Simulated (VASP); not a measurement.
# AlRh in VASP: a series of runs

Runs on AlRh. Level: r2SCAN. Tasks: electric field gradients.

All numbers are computed with VASP 6.6.1; they aren't measurements. Logs are shortened: lines on timing, memory, paths and dates and some standing lists are left out, and cuts for length are marked.

**1. The cell of the first run**

The structure is tetragonal, space group P4/mmm (No. 123). The conventional cell has a = 2.933 Å, b = 2.933 Å, c = 2.977 Å, α = 90.00°, β = 90.00°, γ = 90.00°. Within 3.4 Å of Al (site symmetry 4/mmm) lie 8 Rh at 2.55 Å and 6 Al at 2.93 to 2.98 Å. Within 3.4 Å of Rh (site symmetry 4/mmm) lie 8 Al at 2.55 Å and 6 Rh at 2.93 to 2.98 Å.

**2. Electric field gradients, r2SCAN (x and y stretched by -1.5 %, z held)**

The input, POSCAR:

```
AlRh
1.0
    2.9326626330      0.0000000000      0.0000000000
    0.0000000000      2.9326626330      0.0000000000
    0.0000000000      0.0000000000      2.9773224700
Al Rh
1 1
Direct
    0.0000000000      0.0000000000      0.0000000000
    0.5000000000      0.5000000000      0.5000000000
```

The input, INCAR.step1:

```
SYSTEM = AlRh
PREC = Accurate
ENCUT = 520
ISMEAR = -1
SIGMA = 0.03
LREAL = .False.
LASPH = .True.
NELM = 60
NBANDS = 16
GGA = PE
ALGO = Normal
EDIFF = 1E-4
LWAVE = .True.
LCHARG = .False.
```

The input, INCAR.step2:

```
SYSTEM = AlRh
PREC = Accurate
ENCUT = 520
EDIFF = 1E-8
ISMEAR = -1
SIGMA = 0.03
LREAL = .False.
LASPH = .True.
NELM = 60
ALGO = Normal
ISIF = 2
LWAVE = .False.
LCHARG = .False.
METAGGA = R2SCAN
LMIXTAU = .True.
LEFG = .True.
NBANDS = 16
ISTART = 1
```

The input, KPOINTS:

```
Automatic mesh
0
Gamma
  11 11 11
  0 0 0
```

Potentials or basis: VASP PAW PBE potentials, release 64 (Al, Rh_pv).

Launch:

```bash
$ cat potpaw_PBE.64/Al/POTCAR potpaw_PBE.64/Rh_pv/POTCAR > POTCAR
$ cp INCAR.step1 INCAR
$ mpirun -np 1 vasp_std > vasp.out
$ cp INCAR.step2 INCAR
$ mpirun -np 1 vasp_std > vasp.out
```

OUTCAR:

```text
SYSTEM = AlRh
   PREC = Accurate
   ENCUT = 520
   EDIFF = 1E-8
   ISMEAR = -1
   LREAL = .False.
   LASPH = .True.
   NELM = 60
   ISIF = 2
   METAGGA = R2SCAN
   ISTART = 1

 ion  position               nearest neighbor table
   1  0.000  0.000  0.000-   2 2.55   2 2.55   2 2.55   2 2.55   2 2.55   2 2.55   2 2.55   2 2.55

   2  0.500  0.500  0.500-   1 2.55   1 2.55   1 2.55   1 2.55   1 2.55   1 2.55   1 2.55   1 2.55

  LATTYP: Found a simple tetragonal cell.
 ALAT       =     2.9326626330
 C/A-ratio  =     1.0152284264

  Lattice vectors:

 A1 = (   2.9326626330,   0.0000000000,   0.0000000000)
 A2 = (   0.0000000000,   2.9326626330,   0.0000000000)
 A3 = (   0.0000000000,   0.0000000000,   2.9773224700)

Analysis of symmetry for initial positions (statically):
=====================================================================
 Subroutine PRICEL returns:
 Original cell was already a primitive cell.

 Routine SETGRP: Setting up the symmetry group for a
 simple tetragonal supercell.

 Subroutine GETGRP returns: Found 16 space group operations
 (whereof 16 operations were pure point group operations)
 out of a pool of 16 trial point group operations.

The static configuration has the point symmetry D_4h.

Analysis of symmetry for dynamics (positions and initial velocities):
=====================================================================
 Subroutine PRICEL returns:
 Original cell was already a primitive cell.

 Routine SETGRP: Setting up the symmetry group for a
 simple tetragonal supercell.

 Subroutine GETGRP returns: Found 16 space group operations
 (whereof 16 operations were pure point group operations)
 out of a pool of 16 trial point group operations.

The dynamic configuration has the point symmetry D_4h.

 Subroutine INISYM returns: Found 16 space group operations
 (whereof 16 operations are pure point group operations),
 and found     1 'primitive' translations

----------------------------------------------------------------------------------------

                                     Primitive cell

  volume of cell :      25.6065

  direct lattice vectors                    reciprocal lattice vectors
     2.932662633  0.000000000  0.000000000     0.340987057  0.000000000  0.000000000
     0.000000000  2.932662633  0.000000000     0.000000000  0.340987057  0.000000000
     0.000000000  0.000000000  2.977322470     0.000000000  0.000000000  0.335872251

  length of vectors
     2.932662633  2.932662633  2.977322470     0.340987057  0.340987057  0.335872251

  position of ions in fractional coordinates (direct lattice)
     0.000000000  0.000000000  0.000000000
     0.500000000  0.500000000  0.500000000

  ion indices of the primitive-cell ions
   primitive index   ion index
                 1           1
                 2           2

----------------------------------------------------------------------------------------

 KPOINTS: Automatic mesh

Automatic generation of k-mesh.
 Grid dimensions read from file:
 generate k-points for:   11   11   11

 Generating k-lattice:

  Cartesian coordinates                     Fractional coordinates (reciprocal lattice)
     0.030998823  0.000000000  0.000000000     0.090909091  0.000000000  0.000000000
     0.000000000  0.030998823  0.000000000     0.000000000  0.090909091  0.000000000
     0.000000000  0.000000000  0.030533841     0.000000000  0.000000000  0.090909091

  Length of vectors
     0.030998823  0.030998823  0.030533841

  Shift w.r.t. Gamma in fractional coordinates (k-lattice)
     0.000000000  0.000000000  0.000000000

 Subroutine IBZKPT returns following result:
 ===========================================

 Found    126 irreducible k-points:

 Following reciprocal coordinates:
            Coordinates               Weight
  0.000000  0.000000  0.000000      1.000000
  0.090909  0.000000  0.000000      4.000000
  0.181818  0.000000  0.000000      4.000000
  0.272727  0.000000  0.000000      4.000000
  0.363636  0.000000  0.000000      4.000000
  0.454545  0.000000  0.000000      4.000000
[... 16 lines left out ...]
  0.090909  0.000000  0.090909      8.000000
  0.181818  0.000000  0.090909      8.000000
 [... further k-points ...]
   k-points           NKPTS =    126   k-points in BZ     NKDIM =    126   number of bands    NBANDS=     16
   number of dos      NEDOS =    301   number of ions     NIONS =      2
   total plane-waves  NPLWV =  13824
   dimension x,y,z NGX =    24 NGY =   24 NGZ =   24
   dimension x,y,z NGXF=    48 NGYF=   48 NGZF=   48
   ions per type =               1   1
   NGX,Y,Z   is equivalent  to a cutoff of  13.61, 13.61, 13.40 a.u.
   NGXF,Y,Z  is equivalent  to a cutoff of  27.21, 27.21, 26.80 a.u.
 SYSTEM =  AlRh
   PREC   = accura    normal or accurate (medium, high low for compatibility)
   ISTART =      1    job   : 0-new  1-cont  2-samecut
   ICHARG =      0    charge: 1-file 2-atom 10-const
   ISPIN  =      1    spin polarized calculation?
   LNONCOLLINEAR =      F non collinear calculations
   LSORBIT =      F    spin-orbit coupling
   LASPH  =      T    aspherical Exc in radial PAW
   ENCUT  =  520.0 eV  38.22 Ry    6.18 a.u.   5.45  5.45  5.54*2*pi/ulx,y,z
   NELM   =     60;   NELMIN=  2; NELMDL=  0     # of ELM steps
   EDIFF  = 0.1E-07   stopping-criterion for ELM
   LREAL  =      F    real-space projection
   EDIFFG = 0.1E-06   stopping-criterion for IOM
   NSW    =      0    number of steps for IOM
   IBRION =     -1    ionic relax: 0-MD 1-quasi-New 2-CG
   NFREE  =      0    steps in history (QN), initial steepest desc. (CG)
   ISIF   =      2    stress and relaxation
   ISYM   =      2    0-nonsym 1-usesym 2-fastsym
   POTIM  = 0.5000    time-step for ionic-motion
   TEBEG  =    0.0;   TEEND  =   0.0 temperature during run
   PSTRESS=    0.0 pullay stress
   NELECT =      18.0000    total number of electrons
   NUPDOWN=      -1.0000    fix difference up-down
   EMIN   =  10.00;   EMAX   =-10.00  energy-range for DOS
   EFERMI =   0.00;   METHOD = LEGACY
   ISMEAR =    -1;   SIGMA  =   0.03  broadening in eV -4-tet -1-fermi 0-gaus
   EFERMI_NEDOS =   21; number of points for ismear=-14 and -15
   IALGO  =     38    algorithm
   IMIX   =      4    mixing-type and parameters
     AMIX     =   0.40;   BMIX     =  1.00
     AMIX_MAG =   1.60;   BMIX_MAG =  1.00
  volume/ion in A,a.u.               =      12.80        86.40
  Fermi-wavevector in a.u.,A,eV,Ry     =   1.455623  2.750729 28.828554  2.118839
  Thomas-Fermi vector in A             =   2.572636
   LORBIT       =      0    0 simple, 1 ext, 2 COOP (PROOUT), +10 PAW based schemes
   METAGGA = R2SCAN    functional components
   LHFCALC =     F    Hartree Fock is set to
   AEXX    =    0.0000 exact exchange contribution
   IVDW    =     0    specifies the selected vdW correction
   LEPSILON=     F    determine dielectric tensor
   LRPA    =     F    only Hartree local field effects (RPA)
 non-spin polarized calculation
  energy-cutoff  :      520.00
  volume of cell :       25.61
 maximum number of plane-waves:       719
 NGX is ok and might be reduce to    24
   NGX = 11   NGY = 11   NGZ = 11

 number of electron      18.0000003 magnetization

 Free energy of the ion-electron system (eV)
  ---------------------------------------------------
  ext. energy  EPLUGINS =         0.00000000
  ---------------------------------------------------
  free energy    TOTEN  =       -33.20007638 eV

  energy without entropy =      -33.19805118  energy(sigma->0) =      -33.19906378

 E-fermi :  12.1874     XC(G=0): -13.8644

 val. band max:       12.1602937555   @ k =   0.3636   0.0909   0.4545
 cond. band min:      12.2067089413   @ k =   0.4545   0.1818   0.4545
 fundamental gap:      0.0464151859
 Fermi energy:        12.1874473055

 k-point     1 :       0.0000    0.0000    0.0000
  band No.  band energies     occupation
      1     -36.2536      2.00000
      2     -36.2299      2.00000
      3     -36.2299      2.00000
      4       0.4134      2.00000
      5       6.6448      2.00000
      6       6.6549      2.00000
[... 8 lines left out ...]
     15      27.7825      0.00000
     16      30.0151      0.00000
[... 419 lines left out ...]
 k-point    24 :       0.1818    0.0000    0.0909
  band No.  band energies     occupation
      1     -36.2860      2.00000
      2     -36.2619      2.00000
      3     -36.2240      2.00000
      4       1.2459      2.00000
      5       6.8830      2.00000
      6       6.9301      2.00000
[... 8 lines left out ...]
     15      29.0590      0.00000
     16      29.9735      0.00000

 [... further k-points ...]

------------------------ aborting loop because EDIFF is reached ----------------------------------------

  FORCE on cell =-STRESS in cart. coord.  units (eV):
  Direction    XX          YY          ZZ          XY          YZ          ZX
  --------------------------------------------------------------------------------------
  -------------------------------------------------------------------------------------
  Total        1.3233556      1.3233556      0.8461551      0.0000000      0.0000000      0.0000000
  in kB       82.8012812     82.8012812     52.9432360      0.0000000      0.0000000      0.0000000
  external PRESSURE =      72.8485994 kB  Pullay stress =       0.0000000 kB

 VOLUME and BASIS-vectors are now :
 -----------------------------------------------------------------------------
  energy-cutoff  :      520.00
  volume of cell :       25.61
      direct lattice vectors                 reciprocal lattice vectors
     2.932662633  0.000000000  0.000000000     0.340987057  0.000000000  0.000000000
     0.000000000  2.932662633  0.000000000     0.000000000  0.340987057  0.000000000
     0.000000000  0.000000000  2.977322470     0.000000000  0.000000000  0.335872251

 POSITION                                       TOTAL-FORCE (eV/Angst)
 -----------------------------------------------------------------------------------
      0.00000      0.00000      0.00000         0.000000      0.000000      0.000000
      1.46633      1.46633      1.48866         0.000000      0.000000      0.000000
 -----------------------------------------------------------------------------------
    total drift:                                0.000000     -0.000000     -0.000000

  FREE ENERGIE OF THE ION-ELECTRON SYSTEM (eV)
  ---------------------------------------------------
  free  energy   TOTEN  =       -33.2000763839 eV

  energy  without entropy=      -33.1980511823  energy(sigma->0) =      -33.19906378

 Electric field gradients (V/A^2)
---------------------------------------------------------------------
 ion       V_xx      V_yy      V_zz      V_xy      V_xz      V_yz
---------------------------------------------------------------------
   1       0.130     0.130    -0.260     0.000     0.000     0.000
   2      -7.113    -7.113    14.226    -0.000    -0.000    -0.000
---------------------------------------------------------------------

 Electric field gradients after diagonalization (V/A^2)
 (convention: |V_zz| > |V_xx| > |V_yy|)
----------------------------------------------------------------------
 ion       V_xx      V_yy      V_zz     asymmetry (V_yy - V_xx)/ V_zz
----------------------------------------------------------------------
   1       0.130     0.130    -0.260       0.000
   2      -7.113    -7.113    14.226       0.000
----------------------------------------------------------------------

           NMR quadrupolar parameters

 Cq : quadrupolar parameter    Cq=e*Q*V_zz/h
 eta: asymmetry parameters     (V_yy - V_xx)/ V_zz
 Q  : nuclear electric quadrupole moment in mb (millibarn)
----------------------------------------------------------------------
 ion       Cq(MHz)       eta       Q (mb)
----------------------------------------------------------------------
   1      -0.001       0.000       1.000
   2       0.034       0.000       1.000
----------------------------------------------------------------------
```

Wall time 91 s (1 thread of Intel Xeon Platinum 8375C at 2.90GHz (Ice Lake), shared host); peak memory 0.18 GiB.

Results:

* Free energy: -33.2001 eV
* Pressure: 7.3 GPa
* Band gap on the k mesh: zero (band 9 reaches 14.18 eV, above the bottom of band 10 at 11.67 eV)

Electric field gradients, principal values (V/Å²):
| atom | least | middle | greatest (by size) |
| --- | --- | --- | --- |
| 1 Al | 0.130 | 0.130 | -0.260 |
| 2 Rh | -7.113 | -7.113 | 14.226 |

Caveat: the cell differs from its parent crystal (x and y stretched by -1.5 %, z held); without QUAD_EFG the Cq values of the log hold for a quadrupole moment of 1 mb, not for the nuclei; the PAW data sets were made with another functional, which shifts forces and pressure a little.

**3. Electric field gradients, r2SCAN (z stretched by -4 % at fixed volume)**

The input, POSCAR:

```
AlRh
1.0
    3.0387170215      0.0000000000      0.0000000000
    0.0000000000      3.0387170215      0.0000000000
    0.0000000000      0.0000000000      2.8582295712
Al Rh
1 1
Direct
    0.0000000000      0.0000000000      0.0000000000
    0.5000000000      0.5000000000      0.5000000000
```

The input, INCAR.step1:

```
PREC = Accurate ; ENCUT = 520
ISMEAR = -1 ; SIGMA = 0.03
LREAL = False ; LASPH = True
NELM = 100 ; NBANDS = 16
GGA = PE ; ALGO = Normal
EDIFF = 1E-4 ; LWAVE = True
LCHARG = False
```

The input, INCAR.step2:

```
PREC = Accurate ; ENCUT = 520
EDIFF = 1E-8 ; ISMEAR = -1
SIGMA = 0.03 ; LREAL = False
LASPH = True ; NELM = 100
ALGO = Normal ; ISIF = 2
LWAVE = False ; LCHARG = False
METAGGA = R2SCAN ; LMIXTAU = True
LEFG = True ; NBANDS = 16
ISTART = 1
```

The input, KPOINTS:

```
Automatic mesh
0
Gamma
  11 11 11
```

Potentials or basis: VASP PAW PBE potentials, release 64 (Al, Rh_pv).

Launch:

```bash
$ cat potpaw_PBE.64/Al/POTCAR potpaw_PBE.64/Rh_pv/POTCAR > POTCAR
$ cp INCAR.step1 INCAR
$ mpirun -np 1 vasp_std > vasp.out
$ cp INCAR.step2 INCAR
$ mpirun -np 1 vasp_std > vasp.out
```

OUTCAR:

```text
PREC = Accurate
   ENCUT = 520
   EDIFF = 1E-8
   ISMEAR = -1
   LREAL = False
   LASPH = True
   NELM = 100
   ISIF = 2
   METAGGA = R2SCAN
   ISTART = 1

 ion  position               nearest neighbor table
   1  0.000  0.000  0.000-   2 2.58   2 2.58   2 2.58   2 2.58   2 2.58   2 2.58   2 2.58   2 2.58

   2  0.500  0.500  0.500-   1 2.58   1 2.58   1 2.58   1 2.58   1 2.58   1 2.58   1 2.58   1 2.58

  LATTYP: Found a simple tetragonal cell.
 ALAT       =     3.0387170215
 C/A-ratio  =     0.9406040612

  Lattice vectors:

 A1 = (   3.0387170215,   0.0000000000,   0.0000000000)
 A2 = (   0.0000000000,   3.0387170215,   0.0000000000)
 A3 = (   0.0000000000,   0.0000000000,   2.8582295712)

Analysis of symmetry for initial positions (statically):
=====================================================================
 Subroutine PRICEL returns:
 Original cell was already a primitive cell.

 Routine SETGRP: Setting up the symmetry group for a
 simple tetragonal supercell.

[... 645 lines left out ...]
      direct lattice vectors                 reciprocal lattice vectors
     3.038717022  0.000000000  0.000000000     0.329086253  0.000000000  0.000000000
     0.000000000  3.038717022  0.000000000     0.000000000  0.329086253  0.000000000
     0.000000000  0.000000000  2.858229571     0.000000000  0.000000000  0.349866928

 POSITION                                       TOTAL-FORCE (eV/Angst)
 -----------------------------------------------------------------------------------
      0.00000      0.00000      0.00000         0.000000      0.000000      0.000000
      1.51936      1.51936      1.42911         0.000000      0.000000      0.000000
 -----------------------------------------------------------------------------------
    total drift:                                0.000000     -0.000000     -0.000000

  FREE ENERGIE OF THE ION-ELECTRON SYSTEM (eV)
  ---------------------------------------------------
  free  energy   TOTEN  =       -33.1718927453 eV

  energy  without entropy=      -33.1698051317  energy(sigma->0) =      -33.17084894

 Electric field gradients (V/A^2)
---------------------------------------------------------------------
 ion       V_xx      V_yy      V_zz      V_xy      V_xz      V_yz
---------------------------------------------------------------------
   1       0.394     0.394    -0.788     0.000    -0.000    -0.000
   2      33.118    33.118   -66.237     0.000    -0.000     0.000
---------------------------------------------------------------------

 Electric field gradients after diagonalization (V/A^2)
 (convention: |V_zz| > |V_xx| > |V_yy|)
----------------------------------------------------------------------
 ion       V_xx      V_yy      V_zz     asymmetry (V_yy - V_xx)/ V_zz
----------------------------------------------------------------------
   1       0.394     0.394    -0.788       0.000
   2      33.118    33.118   -66.237       0.000
----------------------------------------------------------------------

           NMR quadrupolar parameters

 Cq : quadrupolar parameter    Cq=e*Q*V_zz/h
 eta: asymmetry parameters     (V_yy - V_xx)/ V_zz
 Q  : nuclear electric quadrupole moment in mb (millibarn)
----------------------------------------------------------------------
 ion       Cq(MHz)       eta       Q (mb)
----------------------------------------------------------------------
   1      -0.002       0.000       1.000
   2      -0.160       0.000       1.000
----------------------------------------------------------------------
```

OUTCAR.step1:

```text
PREC = Accurate
   ENCUT = 520
   ISMEAR = -1
   LREAL = False
   LASPH = True
[... 679 lines left out ...]
      0.00000      0.00000      0.00000         0.000000      0.000000      0.000000
      1.51936      1.51936      1.42911         0.000000      0.000000      0.000000
 -----------------------------------------------------------------------------------
    total drift:                                0.000000     -0.000000     -0.000000

  FREE ENERGIE OF THE ION-ELECTRON SYSTEM (eV)
  ---------------------------------------------------
  free  energy   TOTEN  =       -13.1028431915 eV

  energy  without entropy=      -13.1003592551  energy(sigma->0) =      -13.10160122
```

OSZICAR.step1:

```text
N       E                     dE             d eps       ncg     rms          rms(c)
DAV:   1     0.133785825308E+03    0.13379E+03   -0.10504E+04  4072   0.112E+03
DAV:   2    -0.114007996021E+02   -0.14519E+03   -0.13949E+03  4720   0.323E+02
DAV:   3    -0.136003112903E+02   -0.21995E+01   -0.21965E+01  4984   0.424E+01
DAV:   4    -0.136166734976E+02   -0.16362E-01   -0.16362E-01  4912   0.382E+00
DAV:   5    -0.136169614124E+02   -0.28791E-03   -0.28791E-03  5032   0.502E-01    0.102E+01
DAV:   6    -0.132210522817E+02    0.39591E+00   -0.20908E+00  4320   0.165E+01    0.261E+00
DAV:   7    -0.131203801956E+02    0.10067E+00   -0.24350E-01  4352   0.593E+00    0.217E+00
DAV:   8    -0.131031163690E+02    0.17264E-01   -0.18254E-02  4800   0.108E+00    0.239E-01
DAV:   9    -0.131028638531E+02    0.25252E-03   -0.45567E-04  5184   0.184E-01    0.116E-01
DAV:  10    -0.131028431915E+02    0.20662E-04   -0.45033E-05  2920   0.724E-02
   1 F= -.13102843E+02 E0= -.13101601E+02  d E =-.248394E-02
```

Run time: 1.7 min. Hardware: 1 thread of Intel Xeon Platinum 8375C at 2.90GHz (Ice Lake), shared host; peak memory 0.18 GiB.

Results:

- Free energy: -33.1719 eV
- Pressure: 0.9 GPa
- Band gap on the k mesh: zero (band 9 reaches 13.68 eV, above the bottom of band 10 at 10.98 eV)

Electric field gradients, principal values (V/Å²):
| atom | least | middle | greatest (by size) |
| --- | --- | --- | --- |
| 1 Al | 0.394 | 0.394 | -0.788 |
| 2 Rh | 33.118 | 33.118 | -66.237 |

Caveat: without QUAD_EFG the Cq values of the log hold for a quadrupole moment of 1 mb, not for the nuclei; the PAW data sets were made with another functional, which shifts forces and pressure a little.

[end of part 1 of 2]
